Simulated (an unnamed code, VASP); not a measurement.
# TePd: VASP beside the unnamed code

Aim: how closely do two programs agree when they are given the same cell, functional and k mesh?

Calculated with the unnamed code; plane waves, with VASP 6.6.1 beside it; relaxation of cell and atoms at r2SCAN with rVV10.

**1. The starting structure**

Symmetry: P6_3/mmc, No. 194, hexagonal system. The conventional cell has a = 4.152 Å, b = 4.152 Å, c = 5.672 Å, α = 90.00°, β = 90.00°, γ = 120.00°. Nearest to Te lie 6 Pd at 2.79 Å. Nearest to Pd lie 6 Te at 2.79 Å and 2 Pd at 2.84 Å. Farther neighbours and most contacts between anions are not listed.

**2. VASP: relaxation of cell and atoms, r2SCAN with rVV10**

The relaxed volume is the usual yardstick between codes: its relative difference is about their pressure difference at one cell divided by the bulk modulus.

Lines of VASP's logs that name or quote its potential files are left out.

Input file INCAR:

```
SYSTEM = TePd
PREC = Accurate
ENCUT = 520
EDIFF = 1E-06
NELM = 100
ISMEAR = -1
SIGMA = 0.05
LREAL = .FALSE.
ALGO = Normal
METAGGA = R2SCAN
LUSE_VDW = .TRUE.
IVDW_NL = 2
BPARAM = 11.95
CPARAM = 0.0093
LASPH = .TRUE.
NBANDS = 22
LORBIT = 11
LWAVE = .FALSE.
LCHARG = .FALSE.
KPAR = 4
IBRION = 2
NSW = 60
ISIF = 3
EDIFFG = -0.01
```

Input file POSCAR:

```
TePd
1.0
    4.1521000000      0.0000000000      0.0000000000
   -2.0760500000      3.5958240791      0.0000000000
    0.0000000000      0.0000000000      5.6719000000
Te Pd
2 2
Direct
    0.3333333333      0.6666666667      0.2500000000
    0.6666666667      0.3333333333      0.7500000000
    0.0000000000      0.0000000000      0.0000000000
    0.0000000000      0.0000000000      0.5000000000
```

Input file KPOINTS:

```
Automatic mesh
0
Gamma
5 5 4
0 0 0
```

The projector-augmented-wave data sets are Te and Pd (PBE family, release 64).

Started as:

```sh
$ mpirun -np 4 vasp_std
```

Numbers of over 12 decimals in the logs are rounded to 6 here.

Output:

```text
[banner, memory and clock lines left out]
running    4 mpi-ranks, on    1 nodes
 distrk:  each k-point on    1 cores,    4 groups
 distr:  one band on    1 cores,    1 groups

 POSCAR found type information on POSCAR TePd
 POSCAR found :  2 types and       4 ions
|                                                                             |
|               ----> ADVICE to this user running VASP <----                  |
|                                                                             |
|     You have switched on vdW-DFT.                                           |
|     This routine was written and supplied by Jiri Klimes. We recommend      |
|     that you carefully read and cite the following publications:            |
|       J. Klimes, D.R. Bowler, A. Michelides                                 |
|          J. Phys.: Cond Matt. 22 022201 (2010)                              |
|       J. Klimes, D.R. Bowler, A. Michelides                                 |
|          Phys. Rev. B. 83, 195131 (2011)                                    |
|     and references therein.                                                 |
|                                                                             |

|                                                                             |
|               ----> ADVICE to this user running VASP <----                  |
|                                                                             |
|     You enforced a specific xc type in the INCAR file but a different       |
|     [... a line on the potential file left out ...]
|     I HOPE YOU KNOW WHAT YOU ARE DOING!                                     |
|                                                                             |

 LDA part: xc-table for (None), standard interpolation
 POSCAR, INCAR and KPOINTS ok, starting setup
 FFT: planning ... GRIDC
 FFT: planning ... GRID_SOFT
 FFT: planning ... GRID
 WAVECAR not read
 entering main loop
       N       E                     dE             d eps       ncg     rms          rms(c)
Total rVV10 correction in eV:      0.8675057    46.6563842
Total rVV10 correction in eV:      0.8675057    46.6563842
Total rVV10 correction in eV:      0.8675057    46.6563842
Total rVV10 correction in eV:      0.8675057    46.6563842
DAV:   1     0.956142851180E+02    0.95614E+02   -0.14545E+04   660   0.134E+03
DAV:   2    -0.973580475898E+02   -0.19297E+03   -0.18135E+03   744   0.267E+02
DAV:   3    -0.104986563604E+03   -0.76285E+01   -0.73819E+01   812   0.526E+01
DAV:   4    -0.105098454392E+03   -0.11189E+00   -0.11183E+00   758   0.678E+00
DAV:   5    -0.105101383041E+03   -0.29286E-02   -0.29285E-02   786   0.115E+00    0.147E+01
Total rVV10 correction in eV:      0.8491969    46.6563837
Total rVV10 correction in eV:      0.8491969    46.6563837
Total rVV10 correction in eV:      0.8491969    46.6563837
Total rVV10 correction in eV:      0.8491969    46.6563837
DAV:   6    -0.974337369322E+02    0.76676E+01   -0.49567E+00   708   0.204E+01    0.897E+00
Total rVV10 correction in eV:      0.8555626    46.6563836
Total rVV10 correction in eV:      0.8555626    46.6563836
Total rVV10 correction in eV:      0.8555626    46.6563836
Total rVV10 correction in eV:      0.8555626    46.6563836
DAV:   7    -0.973096339137E+02    0.12410E+00   -0.84526E-01   720   0.102E+01    0.443E+00
Total rVV10 correction in eV:      0.8541616    46.6563837
Total rVV10 correction in eV:      0.8541616    46.6563837
Total rVV10 correction in eV:      0.8541616    46.6563837
Total rVV10 correction in eV:      0.8541616    46.6563837
DAV:   8    -0.973067689312E+02    0.28650E-02   -0.73979E-02   738   0.202E+00    0.114E+00
Total rVV10 correction in eV:      0.8535357    46.6563837
Total rVV10 correction in eV:      0.8535357    46.6563837
Total rVV10 correction in eV:      0.8535357    46.6563837
Total rVV10 correction in eV:      0.8535357    46.6563837
DAV:   9    -0.972924085445E+02    0.14360E-01   -0.36710E-02   726   0.194E+00    0.253E-01
Total rVV10 correction in eV:      0.8538270    46.6563836
Total rVV10 correction in eV:      0.8538270    46.6563836
Total rVV10 correction in eV:      0.8538270    46.6563836
Total rVV10 correction in eV:      0.8538270    46.6563836
DAV:  10    -0.972930966299E+02   -0.68809E-03   -0.46923E-03   738   0.411E-01    0.178E-01
Total rVV10 correction in eV:      0.8537547    46.6563836
Total rVV10 correction in eV:      0.8537547    46.6563836
Total rVV10 correction in eV:      0.8537547    46.6563836
Total rVV10 correction in eV:      0.8537547    46.6563836
DAV:  11    -0.972932616684E+02   -0.16504E-03   -0.37579E-04   786   0.195E-01    0.111E-01
Total rVV10 correction in eV:      0.8539216    46.6563836
[...]
Total rVV10 correction in eV:      0.8719267    46.6563836
DAV:   8    -0.972914942185E+02   -0.16178E-05   -0.36552E-06   708   0.107E-02    0.644E-03
Total rVV10 correction in eV:      0.8719343    46.6563836
Total rVV10 correction in eV:      0.8719343    46.6563836
Total rVV10 correction in eV:      0.8719343    46.6563836
Total rVV10 correction in eV:      0.8719343    46.6563836
DAV:   9    -0.972914955038E+02   -0.12853E-05   -0.17226E-07   348   0.322E-03    0.120E-03
Total rVV10 correction in eV:      0.8719357    46.6563836
Total rVV10 correction in eV:      0.8719357    46.6563836
Total rVV10 correction in eV:      0.8719357    46.6563836
Total rVV10 correction in eV:      0.8719357    46.6563836
DAV:  10    -0.972914954302E+02    0.73569E-07   -0.28106E-08   348   0.110E-03
Total rVV10 correction in eV:      0.8719359    46.6563836
Total rVV10 correction in eV:      0.8719359    46.6563836
Total rVV10 correction in eV:      0.8719359    46.6563836
Total rVV10 correction in eV:      0.8719359    46.6563836
Total rVV10 correction in eV:      0.8719353    46.6563836
Total rVV10 correction in eV:      0.8719353    46.6563836
Total rVV10 correction in eV:      0.8719353    46.6563836
Total rVV10 correction in eV:      0.8719353    46.6563836
   2 F= -.97291495E+02 E0= -.97284238E+02  d E =0.165001E-02
[...]
3 F= -.97298622E+02 E0= -.97291755E+02  d E =-.547663E-02
[...]
4 F= -.97298705E+02 E0= -.97291841E+02  d E =-.834146E-04
 trial-energy change:   -0.000083  1 .order   -0.000084   -0.000109   -0.000059
 step:   1.9196(harm=  1.9196)  dis= 0.00000  next Energy=   -97.298740 (dE=-0.118E-03)
 bond charge predicted
       N       E                     dE             d eps       ncg     rms          rms(c)
Total rVV10 correction in eV:      0.8623612    46.6563835
Total rVV10 correction in eV:      0.8623612    46.6563835
Total rVV10 correction in eV:      0.8623612    46.6563835
Total rVV10 correction in eV:      0.8623612    46.6563835
DAV:   1    -0.972989003348E+02   -0.19496E-03   -0.12021E-02   678   0.731E-01    0.755E-02
Total rVV10 correction in eV:      0.8623363    46.6563836
Total rVV10 correction in eV:      0.8623363    46.6563836
Total rVV10 correction in eV:      0.8623363    46.6563836
Total rVV10 correction in eV:      0.8623363    46.6563836
DAV:   2    -0.972987588274E+02    0.14151E-03   -0.16392E-04   684   0.116E-01    0.405E-02
Total rVV10 correction in eV:      0.8623842    46.6563836
Total rVV10 correction in eV:      0.8623842    46.6563836
Total rVV10 correction in eV:      0.8623842    46.6563836
Total rVV10 correction in eV:      0.8623842    46.6563836
DAV:   3    -0.972987367144E+02    0.22113E-04   -0.56997E-05   768   0.651E-02    0.161E-02
Total rVV10 correction in eV:      0.8623728    46.6563836
Total rVV10 correction in eV:      0.8623728    46.6563836
Total rVV10 correction in eV:      0.8623728    46.6563836
Total rVV10 correction in eV:      0.8623728    46.6563836
DAV:   4    -0.972987349832E+02    0.17312E-05   -0.11356E-05   792   0.273E-02    0.881E-03
Total rVV10 correction in eV:      0.8623699    46.6563836
Total rVV10 correction in eV:      0.8623699    46.6563836
Total rVV10 correction in eV:      0.8623699    46.6563836
Total rVV10 correction in eV:      0.8623699    46.6563836
DAV:   5    -0.972987351960E+02   -0.21288E-06   -0.97809E-07   356   0.703E-03
Total rVV10 correction in eV:      0.8623640    46.6563836
Total rVV10 correction in eV:      0.8623640    46.6563836
Total rVV10 correction in eV:      0.8623640    46.6563836
Total rVV10 correction in eV:      0.8623640    46.6563836
Total rVV10 correction in eV:      0.8623669    46.6563836
Total rVV10 correction in eV:      0.8623669    46.6563836
Total rVV10 correction in eV:      0.8623669    46.6563836
Total rVV10 correction in eV:      0.8623669    46.6563836
   5 F= -.97298735E+02 E0= -.97291874E+02  d E =-.113133E-03
 curvature:  -0.96 expect dE=-0.718E-06 dE for cont linesearch -0.760E-07
 trial: gam= 0.03639 g(F)=  0.173E-47 g(S)=  0.744E-06 ort =-0.311E-05 (trialstep = 0.110E+01)
 search vector abs. value=  0.681E-06
 reached required accuracy - stopping structural energy minimisation
```

From OUTCAR (step 2):

```text
ion  position               nearest neighbor table
   1  0.333  0.667  0.250-   3 2.79   4 2.79   3 2.79   4 2.79   3 2.79   4 2.79
   2  0.667  0.333  0.750-   3 2.79   4 2.79   3 2.79   4 2.79   3 2.79   4 2.79
   3  0.000  0.000  0.000-   1 2.79   2 2.79   2 2.79   1 2.79   2 2.79   1 2.79   4 2.84   4 2.84

  LATTYP: Found a hexagonal cell.
 ALAT       =     4.1521000000
 C/A-ratio  =     1.3660316466

 Subroutine GETGRP returns: Found 24 space group operations
 (whereof 12 operations were pure point group operations)

The static configuration has the point symmetry D_3d.
 The point group associated with its full space group is D_6h.

 Found     15 irreducible k-points:

   k-points           NKPTS =     15   k-points in BZ     NKDIM =     15   number of bands    NBANDS=     22

   dimension x,y,z NGX =    32 NGY =   32 NGZ =   42
   dimension x,y,z NGXF=    64 NGYF=   64 NGZF=   84

   ENCUT  =  520.0 eV  38.22 Ry    6.18 a.u.   7.72  7.72 10.55*2*pi/ulx,y,z

   NELECT =      32.0000    total number of electrons

 k-points in reciprocal lattice and weights: Automatic mesh
   0.00000000  0.00000000  0.00000000       0.010
   0.20000000 -0.00000000  0.00000000       0.060
   0.40000000 -0.00000000  0.00000000       0.060
   0.20000000  0.20000000  0.00000000       0.060
   0.40000000  0.20000000  0.00000000       0.060
   0.00000000  0.00000000  0.25000000       0.020
   0.20000000 -0.00000000  0.25000000       0.120
   0.40000000 -0.00000000  0.25000000       0.120
   0.20000000  0.20000000  0.25000000       0.120
[...]
0.20000000  0.20000000  0.50000000       0.060
   0.40000000  0.20000000  0.50000000       0.060

 average (electrostatic) potential at core
       1 -91.2453       2 -91.2453       3 -76.8187       4 -76.8187

 E-fermi :   8.9476

 k-point     1 :       0.0000    0.0000    0.0000
  band No.  band energies     occupation
    ...
     11       6.6354      2.00000
     12       6.6354      2.00000
     13       7.7107      2.00000
     14       7.7107      2.00000
     15       8.5214      1.99960
     16       9.3101      0.00142
     17      10.7071      0.00000
     18      10.7071      0.00000
     19      11.6316      0.00000
     20      12.7404      0.00000
    ...

 k-point     2 :       0.2000   -0.0000    0.0000
  band No.  band energies     occupation
    ...
     11       6.5176      2.00000
     12       6.5648      2.00000
     13       6.6343      2.00000
     14       7.3010      2.00000
     15       8.2592      2.00000
     16       9.1615      0.02737
     17       9.7698      0.00000
     18      10.6602      0.00000
     19      12.8938      0.00000
     20      14.2069      0.00000
    ...

 k-point     3 :       0.4000   -0.0000    0.0000
  band No.  band energies     occupation
    ...
     12       6.1758      2.00000
     13       6.4918      2.00000
     14       6.6388      2.00000
     15       7.1036      2.00000
     16       7.6248      2.00000
     17       9.7806      0.00000
     18      11.0714      0.00000
     19      12.9087      0.00000
     20      13.6714      0.00000
     21      14.0523      0.00000
    ...

  Total        0.0053294      0.0053294      0.0022119      0.0000000     -0.0000000      0.0000000
  in kB        0.0994753      0.0994753      0.0412864      0.0000000     -0.0000000      0.0000000
  external PRESSURE =       0.0800790 kB  Pullay stress =       0.0000000 kB

  energy-cutoff  :      520.00
  volume of cell :       85.84
      direct lattice vectors                 reciprocal lattice vectors
     4.165930751 -0.000000000 -0.000000000     0.240042396  0.138588542  0.000000000
    -2.082965376  3.607801861  0.000000000     0.000000000  0.277177084 -0.000000000
    -0.000000000  0.000000000  5.711087979    -0.000000000 -0.000000000  0.175097985

 POSITION                                       TOTAL-FORCE (eV/Angst)
 -----------------------------------------------------------------------------------
     -0.00000      2.40520      1.42777         0.000000      0.000000      0.000000
      2.08297      1.20260      4.28332        -0.000000     -0.000000      0.000000
     -0.00000      0.00000      5.71109         0.000000      0.000000      0.000000
      4.16593      0.00000      2.85554         0.000000      0.000000      0.000000
 -----------------------------------------------------------------------------------
    total drift:                               -0.000000      0.000000     -0.000000

  FREE ENERGIE OF THE ION-ELECTRON SYSTEM (eV)
  ---------------------------------------------------
  free  energy   TOTEN  =       -97.2987351960 eV

  energy  without entropy=      -97.2850131868  energy(sigma->0) =      -97.29187419

 reached required accuracy - stopping structural energy minimisation

 total charge
# of ion       s       p       d       tot
------------------------------------------
    1        1.396   1.873   0.076   3.345
    2        1.396   1.873   0.076   3.345
    3        0.438   0.451   8.600   9.488
    4        0.438   0.451   8.600   9.488
--------------------------------------------------
tot          3.667   4.647  17.351  25.666

[... 3 further parts left out ...]
```

The k-mesh is coarse for a metal.

[end of part 1 of 2]

[Lines on the potential files, build, host, timing and source positions are cut from VASP's logs without a mark.]

[Logs are printed without paths, hosts, clocks, repeated set-up lines and the standing remarks that a program may print on its own settings, such as how far it seeks lower states.]

[Hosts, paths, dates, database ids (printed as entryN), source tags and the programs' standing remarks are cut or masked in the printed files.]
